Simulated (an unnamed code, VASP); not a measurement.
# Rb2Mo3O10 (C2/c): VASP beside the unnamed code

One calculation is typed for both programs; each brings its own data sets. How far apart do they land? The structure shown is the start of the unnamed-code relaxation below; VASP solves that cell, so the two are compared at the walk's first step.

Program: the unnamed code. Level of theory: plane waves, with VASP 6.6.1 beside it; PBE. Results are calculated unless marked as measured.

## 1. Starting point

It takes space group C2/c (No. 15, monoclinic). Conventional cell: a = 14.167 Å, b = 8.153 Å, c = 9.187 Å, α = 90.00°, β = 98.06°, γ = 90.00°. Nearest to Rb lie 10 O at 2.87 to 3.54 Å. Nearest to Mo lie 5 O at 1.71 to 2.08 Å. Nearest to Mo lie 4 O at 1.71 to 1.96 Å. O has 2 Mo at 1.92 to 1.96 Å and 2 Rb at 3.07 to 3.20 Å nearest. Nearest to O lie 2 Mo at 1.93 to 2.08 Å. O has 1 Mo at 1.71 Å and 2 Rb at 2.87 to 3.44 Å nearest. Farther neighbours and most contacts between anions are not listed.

## 2. The unnamed code: relaxation, PBE

The unnamed code runs on its default PAW (the set named soft_2) files.

The two programs are compared at the cell with which this relaxation starts, whose forces are those of its first step.

input.yaml reads:

```yaml
crystal:
  lattice:
    - [7.0835766, -4.0764927, 0.0]
    - [7.0835766, 4.0764927, 0.0]
    - [-1.2887696, 0.0, 9.0962155]
  atoms:
    - { symbol: Rb, position: [0.59580124, 0.76780206, 0.65893832] }
    - { symbol: Rb, position: [0.23219794, 0.40419876, 0.84106168] }
    - { symbol: Rb, position: [0.40419876, 0.23219794, 0.34106168] }
    - { symbol: Rb, position: [0.76780206, 0.59580124, 0.15893832] }
    - { symbol: Mo, position: [0.81939429, 0.96492584, 0.97821212] }
    - { symbol: Mo, position: [0.03507416, 0.18060571, 0.52178788] }
    - { symbol: Mo, position: [0.18060571, 0.03507416, 0.02178788] }
    - { symbol: Mo, position: [0.96492584, 0.81939429, 0.47821212] }
    - { symbol: Mo, position: [0.71010307, 0.28989693, 0.75] }
    - { symbol: Mo, position: [0.28989693, 0.71010307, 0.25] }
    - { symbol: O, position: [0.65337971, 0.10791889, 0.8193928] }
    - { symbol: O, position: [0.89208111, 0.34662029, 0.6806072] }
    - { symbol: O, position: [0.34662029, 0.89208111, 0.1806072] }
    - { symbol: O, position: [0.10791889, 0.65337971, 0.3193928] }
    - { symbol: O, position: [0.0566694, 0.89327152, 0.09241017] }
    - { symbol: O, position: [0.10672848, 0.9433306, 0.40758983] }
    - { symbol: O, position: [0.9433306, 0.10672848, 0.90758983] }
    - { symbol: O, position: [0.89327152, 0.0566694, 0.59241017] }
    - { symbol: O, position: [0.66973902, 0.04909468, 0.11706201] }
    - { symbol: O, position: [0.95090532, 0.33026098, 0.38293799] }
    - { symbol: O, position: [0.33026098, 0.95090532, 0.88293799] }
    - { symbol: O, position: [0.04909468, 0.66973902, 0.61706201] }
    - { symbol: O, position: [0.857046, 0.74119433, 0.91906723] }
    - { symbol: O, position: [0.25880567, 0.142954, 0.58093277] }
    - { symbol: O, position: [0.142954, 0.25880567, 0.08093277] }
    - { symbol: O, position: [0.74119433, 0.857046, 0.41906723] }
    - { symbol: O, position: [0.52767855, 0.36897658, 0.61680806] }
    - { symbol: O, position: [0.63102342, 0.47232145, 0.88319194] }
    - { symbol: O, position: [0.47232145, 0.63102342, 0.38319194] }
    - { symbol: O, position: [0.36897658, 0.52767855, 0.11680806] }
basis:
  ecutwfc: 420
  xc_grid: 2
hamiltonian:
  xc: pbe
kpoints:
  mp_grid: { grid: [4, 4, 3] }
scf:
  occupations: { method: fermi_dirac, width: 0.01 }
  max_iter: 150
output:
  forces: true
  stress: true
relax:
  f_tol: 0.01
  max_steps: 60
  cell: {}
checkpoint:
  write: "../pbe.run"
  compress: false
  write_wavefunctions: false
  write_every: 100000
```

Command:

```console
dft run input.yaml --threads 4 --pin off --max-ram 5652MiB --backend cpu --events-out ev --progress --plain --runs-dir out
```

Numbers of over 12 decimals in the logs are rounded to 6 here.

What it wrote:

```text
Engine: dft, aarch64-unknown-linux-gnu
Pseudopotentials: kind: paw
Pseudopotential: Rb, paw, valence charge 9, recommended cutoff 420 eV (normal), Rb.paw
Pseudopotential: Mo, paw, valence charge 14, recommended cutoff 420 eV (normal), Mo.paw
Pseudopotential: O, paw, valence charge 6, recommended cutoff 420 eV (normal), O.paw
Functional definition: PBE
  parameter kappa = 0.804
  parameter beta = 0.066725
  exchange = pbe_x(kappa = kappa, mu = beta*pi^2/3)
  correlation = pbe_c(beta = beta)
Crystal: 30 atoms, lattice volume = 525.327 Å³
Basis set: ecut = 420 eV, 10299 PW (Γ), exchange–correlation on 120×120×128 points (8 copies of the dense FFT grid, shifted against one another)
Bands: 150, of which v1, the nominal top of the filled ones, is band 120 counted from 1 (119 counted from 0)
Symmetry: 4 space group operations
Space group: C2/c (ITA 15), of the structure as read, at distance tolerance 8.1e-5 Å
k-points: 17 of 48
Non-local potential: Rb, projectors of the file, l = 0: 3, l = 1: 2, l = 2: 2
Non-local potential: Mo, projectors of the file, l = 0: 3, l = 1: 2, l = 2: 2, l = 3: 1
Non-local potential: O, projectors of the file, l = 0: 2, l = 1: 2, l = 2: 1
PAW form: soft (Blöchl's): semilocal exchange-correlation on the pseudo side does not see the compensation charge
PAW one-centre angular grid: Rb, 110 points (default); XC on 64 Gauss nodes
PAW one-centre angular grid: Mo, 590 points (default); XC on 64 Gauss nodes
PAW one-centre angular grid: O, 110 points (default); XC on 64 Gauss nodes
Initial density: superposition of atomic densities (neutral atoms: chi_scale 0, normalization atom), corrected by the library's trained network
Initial wavefunctions: pseudopotential atomic-orbital guess
Functional: x = pbe(κ = 0.804, μ = 0.219515), c = pbe(β = 0.066725)
SCF iter   1: F=—  HF=-54167.157693 eV  |F-HF|=—  |Δ(HF+E_count)|=         —  Δρ=3.86e-3  dr2=9.68e-2  ethr=1.77e-3  ⟨swp⟩=6.9  Hψ=10254  notcnv=0
preconditioner: auto → Resta (q_TF=auto, 2.394 Å⁻¹)  ε∞=4.5  [insulator: Δε(μ)=3.438 eV  Ē_g=12.054 eV  σ=0.010 eV  W_gap=1.00  n_scr=126 (ndim 8)  ℏωp=22.4 eV  f_vac=0.181  D(μ)=0.00/eV (n_scr^D=0)  ε∞_Penn≈4.5]
SCF iter   2: F=—  HF=-54167.151514 eV  |F-HF|=—  |Δ(HF+E_count)|=   6.18e-3  Δρ=2.21e-3  dr2=1.91e-2  ethr=4.03e-5  ⟨swp⟩=2.1  Hψ=4590  notcnv=0  defer=407
SCF iter   3: F=—  HF=-54167.152193 eV  |F-HF|=—  |Δ(HF+E_count)|=   6.79e-4  Δρ=1.16e-3  dr2=1.08e-2  ethr=7.94e-6  ⟨swp⟩=2.3  Hψ=3658  notcnv=0  defer=407
SCF iter   4: F=—  HF=-54167.151624 eV  |F-HF|=—  |Δ(HF+E_count)|=   5.69e-4  Δρ=4.15e-4  dr2=1.12e-3  ethr=4.49e-6  ⟨swp⟩=2.0  Hψ=3163  notcnv=0  defer=407
SCF iter   5: F=—  HF=-54167.151666 eV  |F-HF|=—  |Δ(HF+E_count)|=   4.25e-5  Δρ=2.20e-4  dr2=2.78e-4  ethr=4.66e-7  ⟨swp⟩=2.0  Hψ=3490  notcnv=0  defer=407
SCF iter   6: F=—  HF=-54167.151677 eV  |F-HF|=—  |Δ(HF+E_count)|=   1.10e-5  Δρ=1.05e-4  dr2=6.00e-5  ethr=1.16e-7  ⟨swp⟩=2.0  Hψ=3707  notcnv=0  defer=407
SCF iter   7: F=—  HF=-54167.152778 eV  |F-HF|=—  |Δ(HF+E_count)|=   1.10e-3  Δρ=4.66e-5  dr2=1.34e-5  ethr=2.50e-8  ⟨swp⟩=2.0  Hψ=3347  notcnv=0  defer=407
SCF iter   8: F=—  HF=-54167.152780 eV  |F-HF|=—  |Δ(HF+E_count)|=   2.10e-6  Δρ=2.47e-5  dr2=3.53e-6  ethr=5.60e-9  ⟨swp⟩=2.0  Hψ=3469  notcnv=0  defer=407
SCF iter   9: F=—  HF=-54167.152781 eV  |F-HF|=—  |Δ(HF+E_count)|=   9.50e-7  Δρ=9.75e-6  dr2=5.19e-7  ethr=1.47e-9  ⟨swp⟩=2.0  Hψ=3021  notcnv=0  defer=407
SCF iter  10: F=—  HF=-54167.152781 eV  |F-HF|=—  |Δ(HF+E_count)|=   2.35e-7  Δρ=4.84e-6  dr2=1.44e-7  ethr=2.16e-10  ⟨swp⟩=2.0  Hψ=3707  notcnv=0  defer=407
SCF iter  11: F=-54167.152781 eV  HF=-54167.152781 eV  |F-HF|=7.63e-9  |Δ(HF+E_count)|=   4.00e-8  Δρ=1.30e-6  dr2=1.17e-8  ethr=4.17e-11  ⟨swp⟩=4.0  Hψ=6756  notcnv=0
SCF 1 converged in 11 iterations: F = -54167.152781 eV  dr2 = 1.17e-8
  greatest PAW one-centre occupation: 0.999 electrons in one spin orbital (limit 2), on the Mo atom at site 7 (counted from 0), in its partial waves of l = 0
relax step   1: F+E_penalty+E_count = -54167.15278124 eV  Δ(F+E_penalty+E_count) = +0.000e0 eV  max|allowed force component| = 6.673e-1 eV/Å  Δτ_max = 0.0000 Å  P = +3.553 GPa  Ω = 525.327 Å³  (11 SCF iters, dr2 threshold 1.00e-7 eV, accepted)
[...]
relax step  14: F+E_penalty+E_count = -54167.41733973 eV  Δ(F+E_penalty+E_count) = +3.303e-3 eV  max|allowed force component| = 8.514e-3 eV/Å  Δτ_max = 0.0076 Å  P = +0.010 GPa  Ω = 568.054 Å³  energy of the carried Pulay correction = -3.826e-3 eV  (10 SCF iters, dr2 threshold 1.69e-8 eV, accepted)
[...]
relax step  15: F+E_penalty+E_count = -54167.42128230 eV  Δ(F+E_penalty+E_count) = -3.943e-3 eV  max|allowed force component| = 8.512e-3 eV/Å  Δτ_max = 0.0000 Å  P = +0.013 GPa  Ω = 568.054 Å³  stress off target by 3.14e-2 GPa  SCF on the basis re-selected at this cell (its energy is not comparable with the rows above)  (6 SCF iters)
basis re-selected at this cell: Δ(F+E_penalty+E_count) = -3.943e-3 eV, ΔP = +0.003 GPa vs the last step (what re-selecting the basis moved, of the pressure what is left beyond the Pulay correction that the steps carried, after the strain that the cell walked since its last selection, with what the two solves' SCF thresholds leave and, on support functions, any second-order correction that the steps lacked; it is no m [...]
SCF converged after 6 iterations
Free energy (F): -54167.421282 eV
Harris-Foulkes:  -54167.421282 eV  (|F-HF|=5.02e-10)
Internal energy: -54167.421282 eV  (E = F + TS)
E sigma→0 (E₀):  -54167.421282 eV
Fermi energy:    4.638402 eV
--- Per-component energies (eV) ---
  E_band       = -2568.104323
  E_kinetic    = 6877.141557
  E_local      = -25783.377683  (includes V_loc(G=0)·N_el)
  E_nonlocal   = 2491.085128
  E_hartree    = 9670.156909
  E_xc         = -3085.228676
  E_vxc        = -3784.076363  (∫ρ·V_xc dr)
  E_paw        = -32827.645996  (= ΣΔE_a)
  E_vpaw       = -1709.240100  (= ΣTr[D̂ρ^β])
  E_aug_tail   = 0.048309  (compensation charges beyond the density's cutoff)
  E_ewald      = -11509.600830
  E_smearing   = -0.000000  (= −TS)
  E_closure    = -0.000000  (closes the sum)
  Σ components = -54167.421282   (vs F -54167.421282, Δ=0.00e0)
--- Forces (eV/Å), atoms counted from 1 ---
  atom   1  Rb    -0.00016341    -0.00060159     0.00084867
  atom   2  Rb     0.00016341    -0.00060159    -0.00084867
  atom   3  Rb     0.00016341     0.00060159    -0.00084867
  atom   4  Rb    -0.00016341     0.00060159     0.00084867
  atom   5  Mo     0.00145123     0.00688802    -0.00685893
  atom   6  Mo    -0.00145123     0.00688802     0.00685893
  atom   7  Mo    -0.00145123    -0.00688802     0.00685893
  atom   8  Mo     0.00145123    -0.00688802    -0.00685893
  atom   9  Mo    -0.00000000    -0.00851241    -0.00000000
  atom  10  Mo     0.00000000     0.00851241     0.00000000
  atom  11  O     -0.00380406    -0.00220612     0.00251990
  atom  12  O      0.00380406    -0.00220612    -0.00251990
  atom  13  O      0.00380406     0.00220612    -0.00251990
  atom  14  O     -0.00380406     0.00220612     0.00251990
  atom  15  O      0.00351138    -0.00241268    -0.00048231
  atom  16  O     -0.00351138    -0.00241268     0.00048231
  atom  17  O     -0.00351138     0.00241268     0.00048231
  atom  18  O      0.00351138     0.00241268    -0.00048231
  atom  19  O      0.00004258    -0.00027632     0.00083563
  atom  20  O     -0.00004258    -0.00027632    -0.00083563
  atom  21  O     -0.00004258     0.00027632    -0.00083563
  atom  22  O      0.00004258     0.00027632     0.00083563
  atom  23  O     -0.00198208    -0.00009873     0.00079603
  atom  24  O      0.00198208    -0.00009873    -0.00079603
  atom  25  O      0.00198208     0.00009873    -0.00079603
  atom  26  O     -0.00198208     0.00009873     0.00079603
  atom  27  O     -0.00233453     0.00350949    -0.00348070
  atom  28  O      0.00233453     0.00350949     0.00348070
  atom  29  O      0.00233453    -0.00350949     0.00348070
  atom  30  O     -0.00233453    -0.00350949    -0.00348070
  max |Σ_I F_I| component: 1.73e-18 eV/Å
--- Stress (GPa, compression-positive) ---
        0.011275       0.000000       0.007554
        0.000000       0.031422       0.000000
        0.007554       0.000000      -0.004626
  P = ⅓ Tr σ = 0.0127 GPa (0.127 kbar)
--- Relaxed structure (12 steps of the walk, 12 accepted, 3 SCFs on fresh bases) ---
  F+E_penalty+E_count = -54167.42128230 eV   max|allowed force component| = 8.512e-3 eV/Å   (the final SCF, on the basis selected at the relaxed cell)
  cell:  # Å, volume = 568.0538 Å³
    - [7.280326, -4.235906, 0.021924]
    - [7.280326, 4.235906, 0.021924]
    - [-1.296412, -7.338848346097345e-17, 9.206154]
  atoms:
    - { symbol: Rb, position: [0.589579, 0.770956, 0.660801] }
    - { symbol: Rb, position: [0.229044, 0.410421, 0.839199] }
    - { symbol: Rb, position: [0.410421, 0.229044, 0.339199] }
    - { symbol: Rb, position: [0.770956, 0.589579, 0.160801] }
    - { symbol: Mo, position: [0.822873, 0.967610, 0.980015] }
    - { symbol: Mo, position: [0.032390, 0.177127, 0.519985] }
    - { symbol: Mo, position: [0.177127, 0.032390, 0.019985] }
    - { symbol: Mo, position: [0.967610, 0.822873, 0.480015] }
    - { symbol: Mo, position: [0.718223, 0.281777, 0.750000] }
    - { symbol: Mo, position: [0.281777, 0.718223, 0.250000] }
    - { symbol: O, position: [0.663694, 0.105384, 0.821227] }
    - { symbol: O, position: [0.894616, 0.336306, 0.678773] }
    - { symbol: O, position: [0.336306, 0.894616, 0.178773] }
    - { symbol: O, position: [0.105384, 0.663694, 0.321227] }
    - { symbol: O, position: [0.053348, 0.896824, 0.092002] }
    - { symbol: O, position: [0.103176, 0.946652, 0.407998] }
    - { symbol: O, position: [0.946652, 0.103176, 0.907998] }
    - { symbol: O, position: [0.896824, 0.053348, 0.592002] }
    - { symbol: O, position: [0.675498, 0.056249, 0.117590] }
    - { symbol: O, position: [0.943751, 0.324502, 0.382410] }
    - { symbol: O, position: [0.324502, 0.943751, 0.882410] }
    - { symbol: O, position: [0.056249, 0.675498, 0.617590] }
    - { symbol: O, position: [0.853015, 0.750805, 0.923158] }
    - { symbol: O, position: [0.249195, 0.146985, 0.576842] }
    - { symbol: O, position: [0.146985, 0.249195, 0.076842] }
    - { symbol: O, position: [0.750805, 0.853015, 0.423158] }
    - { symbol: O, position: [0.540036, 0.356049, 0.617737] }
    - { symbol: O, position: [0.643951, 0.459964, 0.882263] }
    - { symbol: O, position: [0.459964, 0.643951, 0.382263] }
    - { symbol: O, position: [0.356049, 0.540036, 0.117737] }
```

The job ended after 11 min (4 threads of Arm Neoverse N1, shared host).

Reading the cycles: dr2 is the Hartree energy of the density residual (eV), the measure of convergence; HF is the Harris–Foulkes estimate of the energy, which meets the free energy F at convergence.

[end of part 1 of 2]

[Lines on the potential files, build, host, timing and source positions are cut from VASP's logs without a mark.]

[Logs are printed without paths, hosts, clocks, repeated set-up lines and the standing remarks that a program may print on its own settings, such as how far it seeks lower states.]

[Hosts, paths, dates, database ids (printed as entryN), source tags and the programs' standing remarks are cut or masked in the printed files.]

[VASP runs that did not converge can be left out without a line of their own.]
